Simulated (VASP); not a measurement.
# SrAl2H2 (P-3m1) in VASP: a series of runs

Runs on SrAl2H2. Level: PBEsol. Tasks: single point.

All numbers are computed with VASP 6.6.1; they aren't measurements. Logs are shortened: lines on timing, memory, paths and dates and some standing lists are left out, and cuts for length are marked.

### 1 The cell of the first run

It takes space group P-3m1 (No. 164, trigonal). The conventional cell has a = 4.525 Å, b = 4.525 Å, c = 4.863 Å, α = 90.00°, β = 90.00°, γ = 120.00°. Sr (site symmetry -3m) has 6 H at 2.66 Å and 6 Al at 3.44 Å within 3.5 Å. Within 2.3 Å of Al (site symmetry 3m) lie 1 H at 1.76 Å. Within 2.3 Å of H (site symmetry 3m) lie 1 Al at 1.76 Å.

### 2 Single point, PBEsol (strain +0.000 along x and y, +0.030 along z)

Input file INCAR:

```
PREC = Accurate ; ENCUT = 520
EDIFF = 1E-6 ; ISMEAR = 0
SIGMA = 0.15 ; LREAL = False
LASPH = True ; NELM = 80
ALGO = Normal ; ISIF = 2
LWAVE = False ; LCHARG = False
GGA = PS ; NBANDS = 17
```

Input file KPOINTS:

```
Automatic mesh
0
Gamma
  12 12 10
```

Input file POSCAR:

```
SrAl2H2
1.0
    4.5252979390      0.0000000000      0.0000000000
   -2.2626489695      3.9190229748      0.0000000000
    0.0000000000      0.0000000000      4.8630420000
Sr Al H
1 2 2
Direct
    0.0000000000      0.0000000000      0.0000000000
    0.3333333333      0.6666666667      0.4589000000
    0.6666666667      0.3333333333      0.5411000000
    0.3333333333      0.6666666667      0.0976000000
    0.6666666667      0.3333333333      0.9024000000
```

Potentials or basis: VASP PAW PBE potentials, release 64 (Sr_sv, Al, H).

Started as:

```sh
> cat potpaw_PBE.64/Sr_sv/POTCAR potpaw_PBE.64/Al/POTCAR potpaw_PBE.64/H/POTCAR > POTCAR
> mpirun -np 1 vasp_std > vasp.out
```

OUTCAR:

```text
PREC = Accurate
   ENCUT = 520
   EDIFF = 1E-6
   ISMEAR = 0
   LREAL = False
   LASPH = True
   NELM = 80
   ISIF = 2
   GGA = PS

 ion  position               nearest neighbor table
   1  0.000  0.000  0.000-   4 2.66   5 2.66   4 2.66   5 2.66   5 2.66   4 2.66   2 3.44   3 3.44
                             2 3.44   3 3.44   2 3.44   3 3.44   3 3.71   2 3.71   2 3.71   3 3.71
   2  0.333  0.667  0.459-   4 1.76   3 2.64   3 2.64   3 2.64   1 3.44   1 3.44   1 3.44   1 3.71
                             1 3.71   1 3.71
   3  0.667  0.333  0.541-   5 1.76   2 2.64   2 2.64   2 2.64   1 3.44   1 3.44   1 3.44   1 3.71
                             1 3.71   1 3.71
   4  0.333  0.667  0.098-   2 1.76   1 2.66   1 2.66   1 2.66
   5  0.667  0.333  0.902-   3 1.76   1 2.66   1 2.66   1 2.66

  LATTYP: Found a hexagonal cell.
 ALAT       =     4.5252979390
 C/A-ratio  =     1.0746346573

  Lattice vectors:

 A1 = (   4.5252979390,   0.0000000000,   0.0000000000)
 A2 = (  -2.2626489695,   3.9190229748,   0.0000000000)
 A3 = (   0.0000000000,   0.0000000000,   4.8630420000)

Analysis of symmetry for initial positions (statically):
=====================================================================
 Subroutine PRICEL returns:
 Original cell was already a primitive cell.

 Routine SETGRP: Setting up the symmetry group for a
 hexagonal supercell.

 Subroutine GETGRP returns: Found 12 space group operations
 (whereof 12 operations were pure point group operations)
 out of a pool of 24 trial point group operations.

The static configuration has the point symmetry D_3d.

Analysis of symmetry for dynamics (positions and initial velocities):
=====================================================================
 Subroutine PRICEL returns:
 Original cell was already a primitive cell.

 Routine SETGRP: Setting up the symmetry group for a
 hexagonal supercell.

 Subroutine GETGRP returns: Found 12 space group operations
 (whereof 12 operations were pure point group operations)
 out of a pool of 24 trial point group operations.

The dynamic configuration has the point symmetry D_3d.

 Subroutine INISYM returns: Found 12 space group operations
 (whereof 12 operations are pure point group operations),
 and found     1 'primitive' translations

----------------------------------------------------------------------------------------

                                     Primitive cell

  volume of cell :      86.2448

  direct lattice vectors                    reciprocal lattice vectors
     4.525297939  0.000000000  0.000000000     0.220979925  0.127582819  0.000000000
    -2.262648969  3.919022975  0.000000000     0.000000000  0.255165639  0.000000000
     0.000000000  0.000000000  4.863042000     0.000000000  0.000000000  0.205632606

  length of vectors
     4.525297939  4.525297939  4.863042000     0.255165639  0.255165639  0.205632606

  position of ions in fractional coordinates (direct lattice)
     0.000000000  0.000000000  0.000000000
     0.333333333  0.666666667  0.458900000
     0.666666667  0.333333333  0.541100000
     0.333333333  0.666666667  0.097600000
     0.666666667  0.333333333  0.902400000

  ion indices of the primitive-cell ions
   primitive index   ion index
                 1           1
                 2           2
                 3           3
                 4           4
                 5           5

----------------------------------------------------------------------------------------

 KPOINTS: Automatic mesh

Automatic generation of k-mesh.
 Grid dimensions read from file:
 generate k-points for:   12   12   10

 Generating k-lattice:

  Cartesian coordinates                     Fractional coordinates (reciprocal lattice)
     0.018414994  0.010631902  0.000000000     0.083333333 -0.000000000  0.000000000
     0.000000000  0.021263803  0.000000000     0.000000000  0.083333333  0.000000000
     0.000000000  0.000000000  0.020563261     0.000000000  0.000000000  0.100000000

  Length of vectors
     0.021263803  0.021263803  0.020563261

  Shift w.r.t. Gamma in fractional coordinates (k-lattice)
     0.000000000  0.000000000  0.000000000

 Subroutine IBZKPT returns following result:
 ===========================================

 Found    162 irreducible k-points:

 Following reciprocal coordinates:
            Coordinates               Weight
  0.000000  0.000000  0.000000      1.000000
  0.083333  0.000000  0.000000      6.000000
  0.166667 -0.000000  0.000000      6.000000
  0.250000  0.000000  0.000000      6.000000
  0.333333  0.000000  0.000000      6.000000
  0.416667  0.000000  0.000000      6.000000
[... 16 lines left out ...]
  0.166667 -0.000000  0.100000      6.000000
  0.000000  0.166667  0.100000      6.000000
 [... further k-points ...]
   k-points           NKPTS =    162   k-points in BZ     NKDIM =    162   number of bands    NBANDS=     17
   number of dos      NEDOS =    301   number of ions     NIONS =      5
   total plane-waves  NPLWV =  46656
   dimension x,y,z NGX =    36 NGY =   36 NGZ =   36
   dimension x,y,z NGXF=    72 NGYF=   72 NGZF=   72
   ions per type =               1   2   2
   NGX,Y,Z   is equivalent  to a cutoff of  13.23, 13.23, 12.31 a.u.
   NGXF,Y,Z  is equivalent  to a cutoff of  26.45, 26.45, 24.61 a.u.
 SYSTEM =  unknown system
   PREC   = accura    normal or accurate (medium, high low for compatibility)
   ISTART =      0    job   : 0-new  1-cont  2-samecut
   ICHARG =      2    charge: 1-file 2-atom 10-const
   ISPIN  =      1    spin polarized calculation?
   LNONCOLLINEAR =      F non collinear calculations
   LSORBIT =      F    spin-orbit coupling
   LASPH  =      T    aspherical Exc in radial PAW
   ENCUT  =  520.0 eV  38.22 Ry    6.18 a.u.   8.41  8.41  9.04*2*pi/ulx,y,z
   NELM   =     80;   NELMIN=  2; NELMDL= -5     # of ELM steps
   EDIFF  = 0.1E-05   stopping-criterion for ELM
   LREAL  =      F    real-space projection
   EDIFFG = 0.1E-04   stopping-criterion for IOM
   NSW    =      0    number of steps for IOM
   IBRION =     -1    ionic relax: 0-MD 1-quasi-New 2-CG
   NFREE  =      0    steps in history (QN), initial steepest desc. (CG)
   ISIF   =      2    stress and relaxation
   ISYM   =      2    0-nonsym 1-usesym 2-fastsym
   POTIM  = 0.5000    time-step for ionic-motion
   TEBEG  =    0.0;   TEEND  =   0.0 temperature during run
   PSTRESS=    0.0 pullay stress
   NELECT =      18.0000    total number of electrons
   NUPDOWN=      -1.0000    fix difference up-down
   EMIN   =  10.00;   EMAX   =-10.00  energy-range for DOS
   EFERMI =   0.00;   METHOD = LEGACY
   ISMEAR =     0;   SIGMA  =   0.15  broadening in eV -4-tet -1-fermi 0-gaus
   EFERMI_NEDOS =   21; number of points for ismear=-14 and -15
   IALGO  =     38    algorithm
   IMIX   =      4    mixing-type and parameters
     AMIX     =   0.40;   BMIX     =  1.00
     AMIX_MAG =   1.60;   BMIX_MAG =  1.00
  volume/ion in A,a.u.               =      17.25       116.40
  Fermi-wavevector in a.u.,A,eV,Ry     =   0.971079  1.835074 12.830224  0.942995
  Thomas-Fermi vector in A             =   2.101267
   LORBIT       =      0    0 simple, 1 ext, 2 COOP (PROOUT), +10 PAW based schemes
   GGA     = PS    functional components
   LHFCALC =     F    Hartree Fock is set to
   AEXX    =    0.0000 exact exchange contribution
   IVDW    =     0    specifies the selected vdW correction
   LEPSILON=     F    determine dielectric tensor
   LRPA    =     F    only Hartree local field effects (RPA)
 non-spin polarized calculation
 Gauss-broadening in eV      SIGMA  =   0.15
  energy-cutoff  :      520.00
  volume of cell :       86.24
 maximum number of plane-waves:      2364
 NGX is ok and might be reduce to    36
   NGX = 17   NGY = 17   NGZ = 19

 number of electron      17.9999999 magnetization

 Free energy of the ion-electron system (eV)
  ---------------------------------------------------
  ext. energy  EPLUGINS =         0.00000000
  ---------------------------------------------------
  free energy    TOTEN  =       -18.10502624 eV

  energy without entropy =      -18.10151548  energy(sigma->0) =      -18.10327086

 E-fermi :   3.8248     XC(G=0):  -9.0902

 val. band max:        3.8218356986   @ k =   0.0000   0.0833   0.4000
 cond. band min:       3.8376446186   @ k =   0.0000   0.0000   0.3000
 fundamental gap:      0.0158089200
 Fermi energy:         3.8248025284

 k-point     1 :       0.0000    0.0000    0.0000
  band No.  band energies     occupation
      1     -31.8881      2.00000
      2     -13.9420      2.00000
      3     -13.8830      2.00000
      4     -13.8830      2.00000
      5      -4.7784      2.00000
      6      -0.2964      2.00000
[... 9 lines left out ...]
     16       8.0258      0.00000
     17       8.0258      0.00000

 k-point     2 :       0.0833    0.0000    0.0000
  band No.  band energies     occupation
      1     -31.8878      2.00000
      2     -13.9407      2.00000
      3     -13.8927      2.00000
      4     -13.8848      2.00000
      5      -4.7077      2.00000
      6      -0.4009      2.00000
[... 9 lines left out ...]
     16       7.9921      0.00000
     17       8.1902      0.00000

 k-point     3 :       0.1667   -0.0000    0.0000
  band No.  band energies     occupation
      1     -31.8868      2.00000
      2     -13.9372      2.00000
      3     -13.9189      2.00000
      4     -13.8896      2.00000
      5      -4.5009      2.00000
      6      -0.6858      2.00000
[... 9 lines left out ...]
     16       8.2932      0.00000
     17       8.6977      0.00000

 k-point     4 :       0.2500    0.0000    0.0000
  band No.  band energies     occupation
      1     -31.8854      2.00000
      2     -13.9544      2.00000
      3     -13.9323      2.00000
      4     -13.8963      2.00000
      5      -4.1735      2.00000
      6      -1.0890      2.00000
[... 9 lines left out ...]
     16       8.7633      0.00000
     17       9.4580      0.00000

 k-point     5 :       0.3333    0.0000    0.0000
  band No.  band energies     occupation
      1     -31.8840      2.00000
      2     -13.9891      2.00000
      3     -13.9275      2.00000
      4     -13.9029      2.00000
      5      -3.7512      2.00000
      6      -1.5562      2.00000
[... 9 lines left out ...]
     16       9.1738      0.00000
     17       9.8638      0.00000

 k-point     6 :       0.4167    0.0000    0.0000
  band No.  band energies     occupation
      1     -31.8830      2.00000
      2     -14.0141      2.00000
      3     -13.9240      2.00000
      4     -13.9078      2.00000
      5      -3.2786      2.00000
      6      -2.0453      2.00000
[... 9 lines left out ...]
     16       9.7278      0.00000
     17      10.6579      0.00000
[... 281 lines left out ...]
 k-point    21 :       0.0833    0.0000    0.1000
  band No.  band energies     occupation
      1     -31.8877      2.00000
      2     -13.9451      2.00000
      3     -13.8923      2.00000
      4     -13.8844      2.00000
      5      -4.6441      2.00000
      6      -0.7027      2.00000
[... 9 lines left out ...]
     16       8.0479      0.00000
     17       8.0598      0.00000

 k-point    22 :       0.0000    0.0833    0.1000
  band No.  band energies     occupation
      1     -31.8877      2.00000
      2     -13.9451      2.00000
      3     -13.8923      2.00000
      4     -13.8844      2.00000
      5      -4.6446      2.00000
      6      -0.6957      2.00000
[... 9 lines left out ...]
     16       7.8471      0.00000
     17       8.3912      0.00000

 k-point    23 :       0.1667   -0.0000    0.1000
  band No.  band energies     occupation
      1     -31.8867      2.00000
      2     -13.9416      2.00000
      3     -13.9183      2.00000
      4     -13.8893      2.00000
      5      -4.4385      2.00000
      6      -0.8683      2.00000
[... 9 lines left out ...]
     16       8.2115      0.00000
     17       8.5788      0.00000

 k-point    24 :       0.0000    0.1667    0.1000
  band No.  band energies     occupation
      1     -31.8867      2.00000
      2     -13.9414      2.00000
      3     -13.9185      2.00000
      4     -13.8893      2.00000
      5      -4.4424      2.00000
      6      -0.8233      2.00000
[... 9 lines left out ...]
     16       8.2822      0.00000
     17       8.5304      0.00000

 [... further k-points ...]

------------------------ aborting loop because EDIFF is reached ----------------------------------------

  FORCE on cell =-STRESS in cart. coord.  units (eV):
  Direction    XX          YY          ZZ          XY          YZ          ZX
  --------------------------------------------------------------------------------------
  -------------------------------------------------------------------------------------
  Total       -0.9165223     -0.9165223     -2.3110324      0.0000000     -0.0000000      0.0000000
  in kB      -17.0263138    -17.0263138    -42.9322467      0.0000000     -0.0000000      0.0000000
  external PRESSURE =     -25.6616248 kB  Pullay stress =       0.0000000 kB

 VOLUME and BASIS-vectors are now :
 -----------------------------------------------------------------------------
  energy-cutoff  :      520.00
  volume of cell :       86.24
      direct lattice vectors                 reciprocal lattice vectors
     4.525297939  0.000000000  0.000000000     0.220979925  0.127582819  0.000000000
    -2.262648969  3.919022975  0.000000000     0.000000000  0.255165639  0.000000000
     0.000000000  0.000000000  4.863042000     0.000000000  0.000000000  0.205632606

 POSITION                                       TOTAL-FORCE (eV/Angst)
 -----------------------------------------------------------------------------------
      0.00000      0.00000      0.00000         0.000000      0.000000      0.000000
     -0.00000      2.61268      2.23165        -0.000000      0.000000     -0.062793
      2.26265      1.30634      2.63139         0.000000     -0.000000      0.062793
     -0.00000      2.61268      0.47463         0.000000      0.000000      0.185376
      2.26265      1.30634      4.38841        -0.000000     -0.000000     -0.185376
 -----------------------------------------------------------------------------------
    total drift:                               -0.000000      0.000000     -0.000000

  FREE ENERGIE OF THE ION-ELECTRON SYSTEM (eV)
  ---------------------------------------------------
  free  energy   TOTEN  =       -18.1050262434 eV

  energy  without entropy=      -18.1015154785  energy(sigma->0) =      -18.10327086
```

Run time: 3.9 min. Hardware: 1 thread of Intel Xeon 6975P-C, shared host; peak memory 0.39 GiB.

Results:

```
Free energy            : -18.1050 eV
Pressure               : -2.6 GPa
Largest force          : 0.185 eV/Å
Band gap on the k mesh : zero (band 9 reaches 4.28 eV, above the bottom of band 10 at 3.60 eV)
```

Forces in eV/Å, atoms in the order of the input:
```
Sr   0.000  0.000  0.000
Al   0.000  0.000 -0.063
Al   0.000  0.000  0.063
H    0.000  0.000  0.185
H    0.000  0.000 -0.185
```

Stress tensor (GPa, compression positive):
```
-1.70  0.00  0.00
 0.00 -1.70  0.00
 0.00  0.00 -4.29
```

Caveat: the cell differs from its parent crystal (strain +0.000 along x and y, +0.030 along z); the PAW data sets were made with another functional, which shifts forces and pressure a little.

[end of part 1 of 2]
